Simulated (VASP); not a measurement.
## Hf7VO16 (a cell with a defect): electric field gradients with PBE

Hf7VO16 (a cell with a defect):

```
V Hf O
1.0
     0.00000    5.11500    5.11500
     5.11500    0.00000    5.11500
     5.11500    5.11500    0.00000
V Hf O
1 7 16
Direct
  0.00000 0.00000 0.00000
  0.00000 0.00000 0.50000
  0.00000 0.50000 0.00000
  0.00000 0.50000 0.50000
  0.50000 0.00000 0.00000
  0.50000 0.00000 0.50000
  0.50000 0.50000 0.00000
  0.50000 0.50000 0.50000
  0.12500 0.12500 0.12500
  0.12500 0.12500 0.62500
  0.12500 0.62500 0.12500
  0.12500 0.62500 0.62500
  0.62500 0.12500 0.12500
  0.62500 0.12500 0.62500
  0.62500 0.62500 0.12500
  0.62500 0.62500 0.62500
  0.37500 0.37500 0.37500
  0.37500 0.37500 0.87500
  0.37500 0.87500 0.37500
  0.37500 0.87500 0.87500
  0.87500 0.37500 0.37500
  0.87500 0.37500 0.87500
  0.87500 0.87500 0.37500
  0.87500 0.87500 0.87500
```

* Program: VASP 6.6.1
* Task: electric field gradients
* Functional: PBE
* Potentials or basis: VASP PAW PBE potentials, release 64 (V_sv, Hf_pv, O)
* Cutoff: 520 eV
* k mesh: 3 × 3 × 3
* Occupations: fermi-dirac, width 0.01 eV
* Spin: no spin polarisation
* Dipole correction: no
* Charge: 1
* Further INCAR settings: LREAL = Auto; ALGO = Normal; EDIFF = 1e-08; NBANDS = 108; NELECT = 178.0

```yaml
Largest_force: 1.146 eV/Å
Band_gap_on_the_k_mesh: none (metal or under the smearing width)
```

Forces in eV/Å, atoms in the order of the input:
```
V    0.000  0.000  0.000
Hf   0.000  0.000  0.000
Hf   0.000  0.000  0.000
Hf   0.000  0.000  0.000
Hf   0.000  0.000  0.000
Hf   0.000  0.000  0.000
Hf   0.000  0.000  0.000
Hf   0.000  0.000  0.000
O   -0.662 -0.662 -0.662
O    0.662  0.662 -0.662
O    0.662 -0.662  0.662
O    0.186 -0.186 -0.186
O   -0.662  0.662  0.662
O   -0.186  0.186 -0.186
O   -0.186 -0.186  0.186
O    0.186  0.186  0.186
O   -0.186 -0.186 -0.186
O    0.186  0.186 -0.186
O    0.186 -0.186  0.186
O    0.662 -0.662 -0.662
O   -0.186  0.186  0.186
O   -0.662  0.662 -0.662
O   -0.662 -0.662  0.662
O    0.662  0.662  0.662
```

Levels at points of the mesh, in eV from the Fermi level:
| k point | band 85 | band 86 | band 87 | band 88 | band 89 | band 90 | band 91 | band 92 | band 93 | band 94 |
| --- | --- | --- | --- | --- | --- | --- | --- | --- | --- | --- |
| (0.00, 0.00, 0.00) | -0.60 | -0.60 | -0.02 | -0.02 | 0.00 | 0.00 | 0.02 | 1.44 | 1.44 | 1.44 |

Electric field gradients, principal values (V/Å²):
| atom | Vxx | Vyy | Vzz |
| --- | --- | --- | --- |
| 1 V | -0.003 | -0.003 | 0.005 |
| 2 Hf | 0.090 | 14.695 | -14.785 |
| 3 Hf | 0.090 | 14.695 | -14.785 |
| 4 Hf | 0.089 | 14.695 | -14.785 |
| 5 Hf | 0.090 | 14.695 | -14.785 |
| 6 Hf | 0.089 | 14.695 | -14.785 |
| 7 Hf | 0.089 | 14.695 | -14.785 |
| 8 Hf | 0.000 | 0.000 | -0.001 |
| 9 O | -26.021 | -26.021 | 52.041 |
| 10 O | -26.015 | -26.020 | 52.035 |
| 11 O | -26.015 | -26.020 | 52.035 |
| 12 O | -3.671 | -3.677 | 7.349 |
| 13 O | -26.015 | -26.020 | 52.035 |
| 14 O | -3.671 | -3.677 | 7.349 |
| 15 O | -3.671 | -3.677 | 7.349 |
| 16 O | -3.677 | -3.677 | 7.355 |
| 17 O | -3.677 | -3.677 | 7.355 |
| 18 O | -3.671 | -3.677 | 7.349 |
| 19 O | -3.671 | -3.677 | 7.349 |
| 20 O | -26.015 | -26.020 | 52.035 |
| 21 O | -3.671 | -3.677 | 7.349 |
| 22 O | -26.015 | -26.020 | 52.035 |
| 23 O | -26.015 | -26.020 | 52.035 |
| 24 O | -26.021 | -26.021 | 52.041 |

Run time: 5 min on 1 thread of Intel(R) Xeon(R) 6975P-C (Granite Rapids), with other jobs on the host, peak memory 0.43 GiB.

Caveat: the cell carries a net charge on a neutralising background, which shifts energy and pressure; the cell is charged against a uniform background, so pressure and absolute levels hang on convention; the run has no spin polarisation; semilocal functionals often make such compounds metallic where correlation or magnetic order opens a gap, which also shifts bond lengths. Spin-orbit coupling is left out, which matters for the levels of Hf.
